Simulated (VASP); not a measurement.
# ZnBr2 (C2/m): band edges, masses and strain, part 4 of 11

Wanted: where the band edges of ZnBr2 lie, how heavy the carriers are and how strain moves the gap. The start is a computed cell from the Materials Project.

VASP 6.6.1, plane waves and PAW; the level of theory is named at each step.

Still holding for the runs below: With imaginary modes the cell is no minimum, so the ionic parts of its dielectric, piezoelectric and elastic tensors have no meaning.

So far, least gap on mesh and path (eV): step 3 (bands on a dense mesh, PBEsol) 3.08; step 5 (bands with spin-orbit coupling, PBEsol, spin-orbit coupling) 3.03.

### 7. Dielectric tensor, Born charges and zone-centre modes

This step: PBEsol; plane waves and PAW (Zn, Br) (VASP 6.6.1).

Perturbation theory gives the screening, the Born charges and the zone-centre modes; it wants a tight threshold.

INCAR reads:

```
SYSTEM = ZnBr2
PREC = Accurate
ENCUT = 400
EDIFF = 1E-08
NELM = 100
ISMEAR = 0
SIGMA = 0.02
LREAL = .FALSE.
ALGO = Normal
GGA = PS
NBANDS = 19
LORBIT = 11
LWAVE = .FALSE.
LCHARG = .FALSE.
KPAR = 4
IBRION = 8
LEPSILON = .TRUE.
```

POSCAR reads:

```
ZnBr2
1.0
    3.1604700000     -2.1405320000      0.0000000000
    3.1604700000      2.1405320000      0.0000000000
   -1.2406700000      0.0000000000      6.9558430000
Zn Br
1 2
Direct
    0.0000000000      0.0000000000      0.0000000000
    0.2703384834      0.2703384834      0.7969717345
    0.7296615166      0.7296615166      0.2030282655
```

KPOINTS reads:

```
Automatic mesh
0
Gamma
12 12 6
0 0 0
```

The projector-augmented-wave data sets are Zn and Br (PBE family, release 64).

Launch:

```bash
> mpirun -np 4 vasp_std
```

The program printed:

```text
[... set-up lines as in an earlier step ...]
 entering main loop
       N       E                     dE             d eps       ncg     rms          rms(c)
DAV:   1     0.159409973573E+03    0.15941E+03   -0.10381E+04  9196   0.111E+03
DAV:   2     0.718260577457E+01   -0.15223E+03   -0.14606E+03 10852   0.252E+02
DAV:   3    -0.774283189283E+01   -0.14925E+02   -0.14867E+02 10672   0.846E+01
DAV:   4    -0.797373532958E+01   -0.23090E+00   -0.23078E+00 11235   0.116E+01
DAV:   5    -0.797558164249E+01   -0.18463E-02   -0.18462E-02 11068   0.964E-01    0.611E+00
DAV:   6    -0.758257374914E+01    0.39301E+00   -0.84483E-01 10620   0.325E+01    0.453E+00
DAV:   7    -0.755123552344E+01    0.31338E-01   -0.37284E-01 10557   0.438E+00    0.159E+00
DAV:   8    -0.754860552867E+01    0.26300E-02   -0.23606E-02 11562   0.206E+00    0.342E-01
DAV:   9    -0.754810577093E+01    0.49976E-03   -0.50563E-03 11211   0.152E+00    0.701E-02
DAV:  10    -0.754810699881E+01   -0.12279E-05   -0.73948E-04 11970   0.419E-01    0.450E-02
DAV:  11    -0.754813962386E+01   -0.32625E-04   -0.11771E-04 10104   0.134E-01    0.168E-02
DAV:  12    -0.754814178251E+01   -0.21587E-05   -0.36505E-05 11143   0.103E-01    0.785E-03
DAV:  13    -0.754814176079E+01    0.21720E-07   -0.46702E-06 11429   0.503E-02    0.254E-03
DAV:  14    -0.754814243442E+01   -0.67364E-06   -0.12548E-06  9754   0.940E-03    0.145E-03
DAV:  15    -0.754814243143E+01    0.29972E-08   -0.26544E-07 11359   0.732E-03    0.504E-04
DAV:  16    -0.754814245306E+01   -0.21628E-07   -0.16278E-08  8230   0.180E-03    0.345E-04
DAV:  17    -0.754814245576E+01   -0.27048E-08   -0.90375E-09  7769   0.203E-03
   1 F= -.75481425E+01 E0= -.75481425E+01  d E =-.362378E-16
 Linear response reoptimize wavefunctions to high precision
DAV:   1    -0.754814245636E+01   -0.59617E-09   -0.12268E-09  6753   0.297E-04
DAV:   2    -0.754814245638E+01   -0.24102E-10   -0.16194E-10  5192   0.104E-04
 Linear response G [H, r] |phi>, progress :
  Direction:   1
       N       E                     dE             d eps       ncg     rms
RMM:   1    -0.830217113758E+02   -0.83022E+02    0.22345E+02 16927   0.784E+01
RMM:   2    -0.850690817725E+02   -0.20474E+01   -0.11968E+01 16522   0.212E+01
RMM:   3    -0.851589731531E+02   -0.89891E-01   -0.26473E-01 16692   0.327E+00
RMM:   4    -0.851617546967E+02   -0.27815E-02   -0.10706E-02 17465   0.641E-01
RMM:   5    -0.851618747877E+02   -0.12009E-03   -0.77288E-04 17379   0.161E-01
RMM:   6    -0.851618842488E+02   -0.94612E-05   -0.73269E-05 17568   0.442E-02
RMM:   7    -0.851618853236E+02   -0.10748E-05   -0.12111E-05 17531   0.136E-02
RMM:   8    -0.851618852333E+02    0.90382E-07   -0.12450E-06 17398   0.438E-03
RMM:   9    -0.851618853042E+02   -0.70896E-07   -0.74670E-07 15828   0.157E-03
RMM:  10    -0.851618852714E+02    0.32776E-07   -0.19238E-07 12353   0.636E-04
RMM:  11    -0.851618852859E+02   -0.14500E-07    0.36476E-08 10947   0.321E-04
RMM:  12    -0.851618852846E+02    0.12440E-08   -0.39441E-08 10141   0.212E-04
 Linear response G [H, r] |phi>, progress :
  Direction:   2
       N       E                     dE             d eps       ncg     rms
RMM:   1    -0.884797432234E+02   -0.88480E+02    0.14434E+02 17288   0.752E+01
RMM:   2    -0.854261340887E+02    0.30536E+01   -0.10116E+01 16632   0.199E+01
RMM:   3    -0.855326748377E+02   -0.10654E+00   -0.24402E-01 16733   0.319E+00
RMM:   4    -0.855345525979E+02   -0.18778E-02   -0.94903E-03 17399   0.617E-01
RMM:   5    -0.855346343033E+02   -0.81705E-04   -0.84873E-04 17381   0.160E-01
RMM:   6    -0.855346369592E+02   -0.26559E-05   -0.80995E-05 17515   0.447E-02
RMM:   7    -0.855346376806E+02   -0.72139E-06   -0.15060E-05 17512   0.139E-02
RMM:   8    -0.855346376314E+02    0.49127E-07   -0.19550E-06 17377   0.467E-03
RMM:   9    -0.855346376748E+02   -0.43319E-07   -0.92942E-07 15617   0.167E-03
RMM:  10    -0.855346376174E+02    0.57372E-07   -0.21022E-08 12126   0.694E-04
RMM:  11    -0.855346376274E+02   -0.99919E-08   -0.86753E-08 10950   0.344E-04
 Linear response G [H, r] |phi>, progress :
  Direction:   3
       N       E                     dE             d eps       ncg     rms
RMM:   1    -0.874407002065E+02   -0.87441E+02    0.18340E+02 17419   0.774E+01
RMM:   2    -0.853282732601E+02    0.21124E+01   -0.10323E+01 16579   0.201E+01
RMM:   3    -0.854413316242E+02   -0.11306E+00   -0.26183E-01 16755   0.311E+00
RMM:   4    -0.854439107871E+02   -0.25792E-02   -0.10500E-02 17412   0.604E-01
RMM:   5    -0.854440323667E+02   -0.12158E-03   -0.88881E-04 17540   0.159E-01
RMM:   6    -0.854440442126E+02   -0.11846E-04   -0.62708E-05 17530   0.437E-02
RMM:   7    -0.854440452124E+02   -0.99978E-06   -0.99743E-06 17653   0.133E-02
RMM:   8    -0.854440454248E+02   -0.21241E-06   -0.10817E-06 17469   0.426E-03
RMM:   9    -0.854440454433E+02   -0.18523E-07   -0.30904E-07 15333   0.145E-03
RMM:  10    -0.854440454481E+02   -0.47296E-08   -0.17612E-07 12456   0.597E-04
RMM:  11    -0.854440454503E+02   -0.22375E-08   -0.12931E-07 11107   0.291E-04
RMM:  12    -0.854440454500E+02    0.32959E-09   -0.28691E-08 10363   0.194E-04
 Linear response to external field (no local field effect), progress :
  Direction:   1
       N       E                     dE             d eps       ncg     rms          rms(c)
RMM:   1    -0.856227842373E+00   -0.85623E+00   -0.31088E+00 17260   0.383E+00
RMM:   2    -0.890890054444E+00   -0.34662E-01   -0.23010E-02 16316   0.787E-01
RMM:   3    -0.891308245699E+00   -0.41819E-03   -0.53584E-04 16548   0.115E-01
RMM:   4    -0.891322354134E+00   -0.14108E-04   -0.24098E-05 17005   0.223E-02
RMM:   5    -0.891322688214E+00   -0.33408E-06   -0.26979E-06 17165   0.625E-03
RMM:   6    -0.891322748355E+00   -0.60141E-07   -0.38285E-07 16838   0.190E-03
RMM:   7    -0.891322753094E+00   -0.47391E-08   -0.71880E-08 13557   0.676E-04
 change of polarisation eV/A/(eV/A) component  1 :     1.783     0.232    -0.103
 dielectric tensor                  component  1 :     4.428     0.446    -0.198
 Linear response to external field (no local field effect), progress :
  Direction:   2
       N       E                     dE             d eps       ncg     rms          rms(c)
RMM:   1    -0.811410739582E+00   -0.81141E+00   -0.28570E+00 17491   0.385E+00
RMM:   2    -0.844569458573E+00   -0.33159E-01   -0.19255E-02 16232   0.755E-01
RMM:   3    -0.845028080227E+00   -0.45862E-03   -0.59979E-04 16445   0.115E-01
RMM:   4    -0.845040120003E+00   -0.12040E-04   -0.26657E-05 16959   0.223E-02
RMM:   5    -0.845040450469E+00   -0.33047E-06   -0.27831E-06 17090   0.618E-03
RMM:   6    -0.845040502432E+00   -0.51963E-07   -0.36676E-07 16735   0.191E-03
[...]
RMM:   6    -0.209630350105E+00    0.15368E-04   -0.11622E-07 16673   0.210E-03    0.335E-04
RMM:   7    -0.209631543155E+00   -0.11930E-05   -0.15208E-08 17063   0.577E-04    0.110E-04
RMM:   8    -0.209631573602E+00   -0.30447E-07    0.75189E-10 17140   0.172E-04    0.476E-05
RMM:   9    -0.209631937188E+00   -0.36359E-06    0.10787E-10 16382   0.103E-04    0.142E-05
RMM:  10    -0.209631920736E+00    0.16452E-07    0.80167E-11 17286   0.373E-05    0.472E-06
RMM:  11    -0.209631919313E+00    0.14230E-08   -0.28701E-11 16810   0.139E-05    0.229E-06
 first order change of Fermi-energy  -0.20465E-04
 force on displaced ion       1 direction 1 :  -5.551   0.000   4.504
 Born effective charge ion    1 direction 1 :   2.668   0.000  -0.071
 Linear response progress:
  Degree of freedom:   2/  6
       N       E                     dE             d eps       ncg     rms          rms(c)
RMM:   1    -0.211440979606E+00   -0.21144E+00   -0.10054E-02 13514   0.182E+00
RMM:   2    -0.210939207011E+00    0.50177E-03   -0.19646E-03 14597   0.242E-01    0.646E-02
RMM:   3    -0.210445965647E+00    0.49324E-03   -0.45554E-05 16451   0.414E-02    0.390E-02
RMM:   4    -0.209786662579E+00    0.65930E-03   -0.29144E-05 16654   0.316E-02    0.314E-03
RMM:   5    -0.209766424819E+00    0.20238E-04   -0.37405E-07 16760   0.435E-03    0.941E-04
RMM:   6    -0.209762128507E+00    0.42963E-05   -0.54653E-08 17033   0.146E-03    0.199E-04
RMM:   7    -0.209763172492E+00   -0.10440E-05   -0.28022E-09 16595   0.372E-04    0.624E-05
RMM:   8    -0.209763634364E+00   -0.46187E-06   -0.10419E-09 16849   0.184E-04    0.188E-05
RMM:   9    -0.209763743063E+00   -0.10870E-06   -0.31493E-11 16453   0.663E-05    0.605E-06
RMM:  10    -0.209763714536E+00    0.28527E-07   -0.12620E-10 17090   0.190E-05    0.204E-06
RMM:  11    -0.209763703924E+00    0.10612E-07   -0.20917E-10 15366   0.108E-05    0.462E-07
RMM:  12    -0.209763700823E+00    0.31016E-08   -0.24577E-10 11577   0.598E-06    0.186E-07
 first order change of Fermi-energy   0.30271E-04
 force on displaced ion       1 direction 2 :   0.000   0.881   0.000
 Born effective charge ion    1 direction 2 :   0.000   2.832   0.000
 Linear response progress:
  Degree of freedom:   3/  6
       N       E                     dE             d eps       ncg     rms          rms(c)
RMM:   1    -0.217253178016E+00   -0.21725E+00   -0.76580E-03 13376   0.192E+00
RMM:   2    -0.215920680847E+00    0.13325E-02   -0.24213E-03 14929   0.303E-01    0.107E-01
RMM:   3    -0.215102535409E+00    0.81815E-03   -0.24033E-04 16604   0.746E-02    0.732E-02
RMM:   4    -0.214430241681E+00    0.67229E-03   -0.10792E-04 16263   0.481E-02    0.297E-02
RMM:   5    -0.214155225485E+00    0.27502E-03   -0.42406E-05 17324   0.342E-02    0.659E-03
RMM:   6    -0.214166668409E+00   -0.11443E-04   -0.39744E-06 16959   0.982E-03    0.303E-03
RMM:   7    -0.214190822622E+00   -0.24154E-04   -0.48669E-07 16741   0.296E-03    0.502E-04
RMM:   8    -0.214190648791E+00    0.17383E-06   -0.71130E-08 17167   0.105E-03    0.141E-04
RMM:   9    -0.214190364160E+00    0.28463E-06   -0.92299E-09 17095   0.441E-04    0.751E-05
RMM:  10    -0.214190517990E+00   -0.15383E-06   -0.79648E-10 17246   0.151E-04    0.103E-05
RMM:  11    -0.214190527367E+00   -0.93778E-08   -0.14652E-10 17081   0.367E-05    0.603E-06
 first order change of Fermi-energy   0.37445E-04
 force on displaced ion       1 direction 3 :   4.507   0.000  -6.851
 Born effective charge ion    1 direction 3 :   0.024   0.000   1.060
 Linear response progress:
  Degree of freedom:   4/  6
       N       E                     dE             d eps       ncg     rms          rms(c)
RMM:   1    -0.136652173888E+00   -0.13665E+00    0.83241E-02 21478   0.190E+00
RMM:   2    -0.134960456608E+00    0.16917E-02   -0.43330E-03 14776   0.456E-01    0.108E-01
RMM:   3    -0.135243848414E+00   -0.28339E-03   -0.16629E-04 16374   0.926E-02    0.572E-02
RMM:   4    -0.135538480589E+00   -0.29463E-03   -0.51784E-05 16754   0.414E-02    0.897E-03
RMM:   5    -0.135543679248E+00   -0.51987E-05   -0.20375E-06 16592   0.106E-02    0.451E-03
RMM:   6    -0.135535283806E+00    0.83954E-05   -0.34329E-07 15857   0.414E-03    0.153E-03
RMM:   7    -0.135537148322E+00   -0.18645E-05   -0.27881E-08 16859   0.120E-03    0.604E-04
RMM:   8    -0.135539081903E+00   -0.19336E-05   -0.69112E-09 15673   0.551E-04    0.130E-04
RMM:   9    -0.135539010155E+00    0.71748E-07   -0.15892E-09 17142   0.185E-04    0.433E-05
RMM:  10    -0.135539172589E+00   -0.16243E-06   -0.10868E-10 15741   0.747E-05    0.145E-05
RMM:  11    -0.135539183026E+00   -0.10437E-07    0.12450E-10 16103   0.480E-05    0.834E-06
RMM:  12    -0.135539170144E+00    0.12883E-07   -0.23848E-10 17082   0.155E-05    0.359E-06
RMM:  13    -0.135539186425E+00   -0.16282E-07   -0.26899E-10 15428   0.891E-06    0.947E-07
RMM:  14    -0.135539186897E+00   -0.47140E-09   -0.15673E-10 14328   0.631E-06    0.208E-07
 first order change of Fermi-energy  -0.31632E+00
 force on displaced ion       2 direction 1 :  -2.555   0.000   2.123
 Born effective charge ion    2 direction 1 :  -1.333   0.000   0.035
 Linear response progress:
  Degree of freedom:   5/  6
       N       E                     dE             d eps       ncg     rms          rms(c)
RMM:   1    -0.139828278246E+00   -0.13983E+00    0.70640E-02 38598   0.180E+00
RMM:   2    -0.137945736653E+00    0.18825E-02   -0.42973E-03 27677   0.433E-01    0.640E-02
RMM:   3    -0.138169276790E+00   -0.22354E-03   -0.14298E-04 29638   0.832E-02    0.337E-02
RMM:   4    -0.138406365471E+00   -0.23709E-03   -0.28730E-05 30324   0.331E-02    0.660E-03
RMM:   5    -0.138439547739E+00   -0.33182E-04   -0.14308E-06 30972   0.826E-03    0.315E-03
RMM:   6    -0.138432527729E+00    0.70200E-05   -0.23321E-07 29684   0.268E-03    0.826E-04
RMM:   7    -0.138433149507E+00   -0.62178E-06   -0.28240E-08 30360   0.915E-04    0.127E-04
RMM:   8    -0.138434345430E+00   -0.11959E-05   -0.67029E-09 29626   0.327E-04    0.424E-05
RMM:   9    -0.138434224445E+00    0.12098E-06   -0.12275E-09 29169   0.158E-04    0.150E-05
RMM:  10    -0.138434253379E+00   -0.28934E-07   -0.69376E-10 31421   0.443E-05    0.932E-06
RMM:  11    -0.138434321949E+00   -0.68570E-07   -0.29361E-10 28848   0.246E-05    0.346E-06
RMM:  12    -0.138434317660E+00    0.42889E-08   -0.22938E-10 28022   0.118E-05    0.798E-07
 first order change of Fermi-energy   0.10114E-05
 force on displaced ion       2 direction 2 :   0.004  -0.502  -0.001
 Born effective charge ion    2 direction 2 :  -0.001  -1.415  -0.000
 Linear response progress:
  Degree of freedom:   6/  6
       N       E                     dE             d eps       ncg     rms          rms(c)
RMM:   1    -0.163997450505E+00   -0.16400E+00    0.78010E-02 21581   0.185E+00
RMM:   2    -0.162086593515E+00    0.19109E-02   -0.39275E-03 15333   0.422E-01    0.119E-01
RMM:   3    -0.162103204306E+00   -0.16611E-04   -0.13985E-04 16582   0.806E-02    0.603E-02
RMM:   4    -0.162146223115E+00   -0.43019E-04   -0.36048E-05 16918   0.343E-02    0.169E-02
RMM:   5    -0.162146416146E+00   -0.19303E-06   -0.80871E-06 16930   0.154E-02    0.472E-03
RMM:   6    -0.162139438377E+00    0.69778E-05   -0.38693E-07 16018   0.346E-03    0.305E-03
RMM:   7    -0.162130469733E+00    0.89686E-05   -0.40417E-07 15928   0.305E-03    0.477E-04
RMM:   8    -0.162130919444E+00   -0.44971E-06   -0.15823E-08 16979   0.788E-04    0.366E-04
RMM:   9    -0.162131920389E+00   -0.10009E-05   -0.82671E-09 15212   0.503E-04    0.660E-05
RMM:  10    -0.162131797430E+00    0.12296E-06   -0.86644E-09 17179   0.118E-04    0.386E-05
RMM:  11    -0.162131898131E+00   -0.10070E-06   -0.34501E-09 15785   0.780E-05    0.101E-05
RMM:  12    -0.162131933485E+00   -0.35354E-07    0.90806E-10 17507   0.174E-05    0.576E-06
RMM:  13    -0.162131929223E+00    0.42612E-08    0.62289E-10 15429   0.134E-05    0.113E-06
 first order change of Fermi-energy  -0.88198E-01
 force on displaced ion       2 direction 3 :   2.126   0.000  -4.802
 Born effective charge ion    2 direction 3 :  -0.012   0.000  -0.529
 Born effective charges drift removed
 Linear response finished
```

Elapsed: 9.5 min, on 4 MPI ranks of Intel Xeon 6975P-C (Granite Rapids), shared host; peak memory 5.2 GiB.

[end of part 4 of 11]

[Lines on the potential files, build, host, timing and source positions are cut from VASP's logs without a mark.]

[Logs are printed without paths, hosts, clocks, repeated set-up lines and the standing remarks that a program may print on its own settings, such as how far it seeks lower states.]

[Hosts, paths, dates, database ids (printed as entryN), source tags and the programs' standing remarks are cut or masked in the printed files.]

[In band tables of VASP the shares of atoms and orbitals are scaled to a sum of 1 inside the atoms' spheres.]

[Gaps and slopes under strain along one axis are those of the sampled path and mesh points; where strain splits equal valleys, another of them can be the edge.]
